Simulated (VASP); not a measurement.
# GaSi11N16 (a cell with a defect) in VASP: electric field gradients with PBE

Aim: the electric field gradients of GaSi11N16 (a cell with a defect) with PBE.

Program: VASP 6.6.1. These are calculated values, not measurements. Logs are shortened: lines on timing, memory, paths and dates and some standing lists are left out, and cuts for length are marked.

**1. The cell of the first run**

The cell holds a defect, 28 atoms: a = 7.663 Å, b = 7.663 Å, c = 5.852 Å, α = 90.00°, β = 90.00°, γ = 120.00°.

**2. Electric field gradients, PBE, collinear spin**

The input, INCAR:

```
SYSTEM = GaSi11N16
  PREC = Accurate
  ENCUT = 520
  EDIFF = 1E-8
  ISMEAR = -1
  SIGMA = 0.01
  LREAL = .False.
  LASPH = .True.
  NELM = 200
  ALGO = Normal
  ISIF = 2
  LWAVE = .False.
  LCHARG = .False.
  ISPIN = 2
  MAGMOM = 0 0 0 0 0 0 0 0 0 0 0 0.05 0.11 0.03 0.02 0.02 0.06 0.02 0.02 0.05 0.16 0.03 0.06 0.02 0.06 0.04 0.02 0
  LORBIT = 11
  NUPDOWN = 1.0
  GGA = PE
  LEFG = .True.
  NBANDS = 92
  GGA_COMPAT = .False.
```

The input, KPOINTS:

```
Automatic mesh
0
Gamma
  2 2 2
  0.5 0.5 0.5
```

The input, POSCAR:

```
GaSi11N16
1.0
    7.6633883346      0.0000000000      0.0000000000
   -3.8316941673      6.6366889768      0.0000000000
    0.0000000000      0.0000000000      5.8522779955
Si N Ga
11 16 1
Direct
    0.2309589145      0.8249786457      0.3730774770
    0.3978901429      0.2282723450      0.1254452780
    0.8238297322      0.5927793300      0.1264124948
    0.1740423834      0.4089204066      0.3685232503
    0.5943485240      0.7679239881      0.3737826812
    0.7656226356      0.1732854705      0.1261119820
    0.2321507836      0.8249199157      0.8748542113
    0.8321539774      0.5986770653      0.6260783555
    0.1744028979      0.4090510806      0.8773175463
    0.5942469778      0.7676580196      0.8746351750
    0.7765156193      0.1741301700      0.6265546946
    0.3349069682      0.6685483478      0.3669917705
    0.6602153043      0.3304939213      0.1309834871
    0.9691942818      0.6695580245      0.3723323594
    0.3005762765      0.9691759335      0.1240990400
    0.6724702446      0.7023094525      0.1243558950
    0.3253871258      0.3063041873      0.3583890430
    0.0243615090      0.3390660668      0.1225519117
    0.7035462497      0.0299257772      0.3762243890
    0.3353247997      0.6681258565      0.8746577570
    0.6877789885      0.3401512372      0.6309392186
    0.9695350041      0.6697038554      0.8793178525
    0.2929728811      0.9541129357      0.6242220842
    0.6702786789      0.6987874891      0.6242194495
    0.3249164066      0.3054553934      0.8920248784
    0.0377842412      0.3307834463      0.6228844464
    0.7032669956      0.0294579900      0.8758422226
    0.4066025231      0.2353382524      0.6250289426
```

Potentials or basis: VASP PAW PBE potentials, release 64 (Si, N, Ga_d).

Run with:

```
$ cat potpaw_PBE.64/Si/POTCAR potpaw_PBE.64/N/POTCAR potpaw_PBE.64/Ga_d/POTCAR > POTCAR
$ mpirun -np 1 vasp_std > vasp.out
```

OUTCAR:

```text
SYSTEM = GaSi11N16
   PREC = Accurate
   ENCUT = 520
   EDIFF = 1E-8
   ISMEAR = -1
   LREAL = .False.
   LASPH = .True.
   NELM = 200
   ISIF = 2
   ISPIN = 2
   LORBIT = 11
   NUPDOWN = 1.0
   GGA = PE

 ion  position               nearest neighbor table
   1  0.231  0.825  0.373-  23 1.70  12 1.74  15 1.74  14 1.75   7 2.92   7 2.94   4 2.99   5 3.03
                             8 3.04   2 3.06   3 3.07
   2  0.398  0.228  0.125-  17 1.69  25 1.69  15 1.74  13 1.76  28 2.92  28 2.93   4 3.04   6 3.05
                             9 3.06   1 3.06   3 3.06   7 3.06
   3  0.824  0.593  0.126-  14 1.73  16 1.74  22 1.74  13 1.76   8 2.92   8 2.93   6 3.02   2 3.06
                             5 3.06  10 3.07   1 3.07   7 3.09
   4  0.174  0.409  0.369-  17 1.70  12 1.74  26 1.74  18 1.75   9 2.87   9 2.98   1 2.99   5 3.01
                             2 3.04  11 3.05   6 3.07
   5  0.594  0.768  0.374-  12 1.74  16 1.74  19 1.75  24 1.75  10 2.92  10 2.93   4 3.01   1 3.03
                             3 3.06   6 3.07  11 3.08   8 3.09
   6  0.766  0.173  0.126-  18 1.74  19 1.75  27 1.75  13 1.75  11 2.92  11 2.93   3 3.02   2 3.05
                             5 3.07   4 3.07  10 3.08   9 3.09
   7  0.232  0.825  0.875-  23 1.70  20 1.74  15 1.75  22 1.75   1 2.92   1 2.94   9 2.99  10 3.02
                             8 3.03   2 3.06   3 3.09
   8  0.832  0.599  0.626-  21 1.72  22 1.74  14 1.74  24 1.75   3 2.92   3 2.93   7 3.03   1 3.04
                            11 3.06  10 3.08   5 3.09
   9  0.174  0.409  0.877-  25 1.70  20 1.74  26 1.75  18 1.75   4 2.87   4 2.98   7 2.99  10 3.01
[... 6 lines left out ...]
  13  0.660  0.330  0.131-   6 1.75   2 1.76   3 1.76
  14  0.969  0.670  0.372-   3 1.73   8 1.74   1 1.75
  15  0.301  0.969  0.124-   2 1.74   1 1.74   7 1.75
  16  0.672  0.702  0.124-   3 1.74   5 1.74  10 1.75
  17  0.325  0.306  0.358-   2 1.69   4 1.70  28 1.86
[... 8 lines left out ...]
  26  0.038  0.331  0.623-   4 1.74   9 1.75  11 1.75
  27  0.703  0.029  0.876-  10 1.75  11 1.75   6 1.75
  28  0.407  0.235  0.625-  17 1.86  25 1.86  23 1.88  21 1.89   2 2.92   2 2.93

  LATTYP: Found a hexagonal cell.
 ALAT       =     7.6633883346
 C/A-ratio  =     0.7636671587

  Lattice vectors:

 A1 = (   7.6633883346,   0.0000000000,   0.0000000000)
 A2 = (  -3.8316941673,   6.6366889768,   0.0000000000)
 A3 = (   0.0000000000,   0.0000000000,   5.8522779955)

Analysis of symmetry for initial positions (statically):
=====================================================================
 Subroutine PRICEL returns:
 Original cell was already a primitive cell.

 Routine SETGRP: Setting up the symmetry group for a
 hexagonal supercell.

 Subroutine GETGRP returns: Found  1 space group operations
 (whereof  1 operations were pure point group operations)
 out of a pool of 24 trial point group operations.

The static configuration has the point symmetry C_1 .

Analysis of symmetry for dynamics (positions and initial velocities):
=====================================================================
 Subroutine PRICEL returns:
 Original cell was already a primitive cell.

 Routine SETGRP: Setting up the symmetry group for a
 hexagonal supercell.

 Subroutine GETGRP returns: Found  1 space group operations
 (whereof  1 operations were pure point group operations)
 out of a pool of 24 trial point group operations.

The dynamic configuration has the point symmetry C_1 .

Analysis of structural, dynamic, and magnetic symmetry:
=====================================================================
 Subroutine PRICEL returns:
 Original cell was already a primitive cell.

 Routine SETGRP: Setting up the symmetry group for a
 hexagonal supercell.

 Subroutine GETGRP returns: Found  1 space group operations
 (whereof  1 operations were pure point group operations)
 out of a pool of 24 trial point group operations.

The overall configuration has the point symmetry C_1 .

 Subroutine INISYM returns: Found  1 space group operations
 (whereof  1 operations are pure point group operations),
 and found     1 'primitive' translations

----------------------------------------------------------------------------------------

                                     Primitive cell

  volume of cell :     297.6441

  direct lattice vectors                    reciprocal lattice vectors
[... 176 lines left out ...]
 val. band max:        6.1503944281   @ k =   0.2500   0.0000   0.2500
 cond. band min:       6.0806616874   @ k =  -0.2500   0.5000   0.2500
 fundamental gap:     -0.0697327407
 Fermi energy:         6.3938557939

 spin component 1

 k-point     1 :       0.2500    0.2500    0.2500
  band No.  band energies     occupation
      1     -11.1536      1.00000
      2     -10.7600      1.00000
      3     -10.4915      1.00000
      4      -9.9145      1.00000
      5      -9.6711      1.00000
      6      -9.5371      1.00000
[... 985 lines left out ...]
     79      12.7587      0.00000
     80      12.9880      0.00000
 Fermi energy:         6.0467936699

 spin component 2

 k-point     1 :       0.2500    0.2500    0.2500
  band No.  band energies     occupation
      1     -11.1050      1.00000
      2     -10.7134      1.00000
      3     -10.4406      1.00000
      4      -9.8572      1.00000
      5      -9.6076      1.00000
      6      -9.4800      1.00000
[... 985 lines left out ...]
     79      12.7841      0.00000
     80      13.0219      0.00000
 [bands above 80 left out]

------------------------ aborting loop because EDIFF is reached ----------------------------------------

  FORCE on cell =-STRESS in cart. coord.  units (eV):
  Direction    XX          YY          ZZ          XY          YZ          ZX
  --------------------------------------------------------------------------------------
  -------------------------------------------------------------------------------------
  Total        9.8134975      9.7006527      9.0720403     -0.8665362      0.0786028      0.0382478
  in kB       52.8247135     52.2172856     48.8335509     -4.6644458      0.4231083      0.2058829
  external PRESSURE =      51.2918500 kB  Pullay stress =       0.0000000 kB

 VOLUME and BASIS-vectors are now :
 -----------------------------------------------------------------------------
  energy-cutoff  :      520.00
  volume of cell :      297.64
      direct lattice vectors                 reciprocal lattice vectors
     7.663388335  0.000000000  0.000000000     0.130490581  0.075338772  0.000000000
    -3.831694167  6.636688977  0.000000000     0.000000000  0.150677545  0.000000000
     0.000000000  0.000000000  5.852277995     0.000000000  0.000000000  0.170873633

 POSITION                                       TOTAL-FORCE (eV/Angst)
 -----------------------------------------------------------------------------------
     -1.39114      5.47513      2.18335         0.046892     -0.158936      0.078658
      2.17452      1.51497      0.73414        -0.167930      0.267849     -0.005186
      4.04198      3.93409      0.73980        -0.079895     -0.121825     -0.111550
     -0.23310      2.71388      2.15670         0.107801     -0.004936      0.052108
      1.61227      5.09647      2.18748         0.005271     -0.143790      0.034447
      5.20329      1.15004      0.73804         0.090436      0.220566     -0.022653
[... 20 lines left out ...]
      5.27653      0.19550      5.12567        -0.046856      0.092265      0.010302
      2.21421      1.56187      3.65784        -0.115485      0.104363      0.011505
 -----------------------------------------------------------------------------------
    total drift:                               -0.000081      0.000226     -0.000233

  FREE ENERGIE OF THE ION-ELECTRON SYSTEM (eV)
  ---------------------------------------------------
  free  energy   TOTEN  =      -222.9670251161 eV

  energy  without entropy=     -222.9666291702  energy(sigma->0) =     -222.96682714

 Electric field gradients (V/A^2)
---------------------------------------------------------------------
 ion       V_xx      V_yy      V_zz      V_xy      V_xz      V_yz
---------------------------------------------------------------------
   1       5.405    10.575   -15.980     6.983     0.779    -7.455
   2       0.316    10.802   -11.118    11.934    -0.674    -1.012
   3       5.538     0.080    -5.618    -2.698    -1.243     0.418
   4      -3.319    -1.227     4.546     6.309     1.649     0.706
   5      -5.356     7.826    -2.470    -5.836     0.296    -1.307
   6       1.237     0.938    -2.175     3.822     1.409     0.497
[... 20 lines left out ...]
  27     -45.460    18.547    26.913    -3.391    -4.141     0.636
  28      -1.361    17.757   -16.396     0.015    -1.702    -0.964
---------------------------------------------------------------------

 Electric field gradients after diagonalization (V/A^2)
 (convention: |V_zz| > |V_xx| > |V_yy|)
----------------------------------------------------------------------
 ion       V_xx      V_yy      V_zz     asymmetry (V_yy - V_xx)/ V_zz
----------------------------------------------------------------------
   1      16.476     1.740   -18.216       0.809
   2     -11.167    -7.476    18.643       0.198
   3      -5.758    -1.027     6.785       0.697
   4       5.978     2.739    -8.718       0.372
   5      -7.575    -2.602    10.178       0.489
   6      -3.210    -1.956     5.166       0.243
[... 20 lines left out ...]
  27      27.229    18.641   -45.870       0.187
  28     -16.613    -1.172    17.785       0.868
----------------------------------------------------------------------

           NMR quadrupolar parameters

 Cq : quadrupolar parameter    Cq=e*Q*V_zz/h
 eta: asymmetry parameters     (V_yy - V_xx)/ V_zz
 Q  : nuclear electric quadrupole moment in mb (millibarn)
----------------------------------------------------------------------
 ion       Cq(MHz)       eta       Q (mb)
----------------------------------------------------------------------
   1      -0.044       0.809       1.000
   2       0.045       0.198       1.000
   3       0.016       0.697       1.000
   4      -0.021       0.372       1.000
   5       0.025       0.489       1.000
   6       0.012       0.243       1.000
[... 20 lines left out ...]
  27      -0.111       0.187       1.000
  28       0.043       0.868       1.000
----------------------------------------------------------------------

 total charge

# of ion       s       p       d       tot
------------------------------------------
    1        0.678   0.981   0.000   1.660
    2        0.683   1.009   0.000   1.692
    3        0.675   0.965   0.000   1.640
    4        0.678   0.982   0.000   1.660
    5        0.673   0.959   0.000   1.632
    6        0.674   0.957   0.000   1.631
[... 20 lines left out ...]
   27        1.221   2.708   0.000   3.929
   28        0.792   1.014  10.251  12.057
--------------------------------------------------
tot         27.832  55.018  10.251  93.101

 magnetization (x)

# of ion       s       p       d       tot
------------------------------------------
    1       -0.001  -0.001   0.000  -0.002
    2       -0.001  -0.003   0.000  -0.004
    3       -0.001  -0.001   0.000  -0.002
    4       -0.001  -0.002   0.000  -0.002
    5       -0.000  -0.001   0.000  -0.001
    6       -0.001  -0.001   0.000  -0.002
[... 20 lines left out ...]
   27        0.000   0.019   0.000   0.020
   28       -0.003  -0.004   0.007   0.001
--------------------------------------------------
tot          0.009   0.688   0.007   0.704
```

Wall time 50 min (1 thread of Intel Xeon 8259CL, shared host); peak memory 0.83 GiB.

What came out:

```yaml
Free_energy: -222.9670 eV
Pressure: 5.1 GPa
Largest_force: 0.316 eV/Å
Net_moment: 1.00 μB per cell
Site_moments: Si -0.00; N +0.04, +0.11, +0.03, +0.02, +0.06, +0.15 (each value once); Ga +0.00 μB
Largest_electric_field_gradient_by_atom: Si -18.2, +18.6, +6.8, -8.7, +10.2, +5.2, -18.6, +16.2, -8.5, +10.4, -10.6; N -35.8, -19.6, -43.6, -44.4, -47.8, -29.3, -44.5, -46.2, -36.0, +9.1, -33.6, -29.2, -42.2, -45.9 (each value once); Ga +17.8 V/Å²
Valence_electrons_inside_the_program's_atomic_spheres: Si 1.66, 1.69, 1.64, 1.63, 1.65 (each value once); N 3.95, 3.91, 3.94, 3.93, 3.89, 3.92 (each value once); Ga 12.06
```

Forces on the atoms (eV/Å):
```
Si   0.047 -0.159  0.079
Si  -0.168  0.268 -0.005
Si  -0.080 -0.122 -0.112
Si   0.108 -0.005  0.052
Si   0.005 -0.144  0.034
Si   0.090  0.221 -0.023
Si  -0.136 -0.179 -0.002
Si  -0.073 -0.126  0.010
Si   0.121 -0.094 -0.059
Si   0.100 -0.148 -0.011
Si   0.095  0.278 -0.088
N   -0.068  0.004  0.100
N    0.167  0.048 -0.171
N    0.086  0.124  0.083
N    0.048 -0.147  0.003
N   -0.019  0.057  0.015
N    0.039 -0.081 -0.042
N   -0.172 -0.099  0.113
N   -0.032  0.058 -0.019
N   -0.103  0.030  0.094
N    0.069  0.047 -0.125
N    0.104  0.145 -0.038
N    0.054 -0.117 -0.044
N   -0.003  0.075  0.027
N    0.041 -0.027  0.009
N   -0.159 -0.103  0.097
N   -0.047  0.092  0.010
Ga  -0.115  0.104  0.012
```

Stress tensor (GPa, compression positive):
```
 5.28 -0.47  0.02
-0.47  5.22  0.04
 0.02  0.04  4.88
```

Electric field gradients, principal values (V/Å²):
| atom | least | middle | greatest (by size) |
| --- | --- | --- | --- |
| 1 Si | 1.740 | 16.476 | -18.216 |
| 2 Si | -7.476 | -11.167 | 18.643 |
| 3 Si | -1.027 | -5.758 | 6.785 |
| 4 Si | 2.739 | 5.978 | -8.718 |
| 5 Si | -2.602 | -7.575 | 10.178 |
| 6 Si | -1.956 | -3.210 | 5.166 |
| 7 Si | 0.116 | 18.480 | -18.595 |
| 8 Si | -6.553 | -9.598 | 16.151 |
| 9 Si | 2.810 | 5.686 | -8.496 |
| 10 Si | -1.887 | -8.473 | 10.359 |
| 11 Si | 1.512 | 9.068 | -10.579 |
| 12 N | 13.117 | 22.664 | -35.781 |
| 13 N | 5.999 | 13.628 | -19.627 |
| 14 N | 17.791 | 25.785 | -43.576 |
| 15 N | 18.256 | 26.110 | -44.366 |
| 16 N | 20.807 | 27.041 | -47.848 |
| 17 N | 10.945 | 18.340 | -29.285 |
| 18 N | 19.104 | 25.363 | -44.467 |
| 19 N | 18.929 | 27.315 | -46.245 |
| 20 N | 13.633 | 22.385 | -36.018 |
| 21 N | -2.263 | -6.805 | 9.068 |
| 22 N | 17.743 | 25.814 | -43.558 |
| 23 N | 11.851 | 21.787 | -33.638 |
| 24 N | 20.663 | 25.520 | -46.183 |
| 25 N | 12.024 | 17.162 | -29.185 |
| 26 N | 15.851 | 26.378 | -42.229 |
| 27 N | 18.641 | 27.229 | -45.870 |
| 28 Ga | -1.172 | -16.613 | 17.785 |

Caveat: the k points lie up to 0.54 Å⁻¹ apart; without QUAD_EFG the Cq values of the log hold for a quadrupole moment of 1 mb, not for the nuclei; the total moment is fixed, so each spin has its own Fermi level and the state may be an excited one.
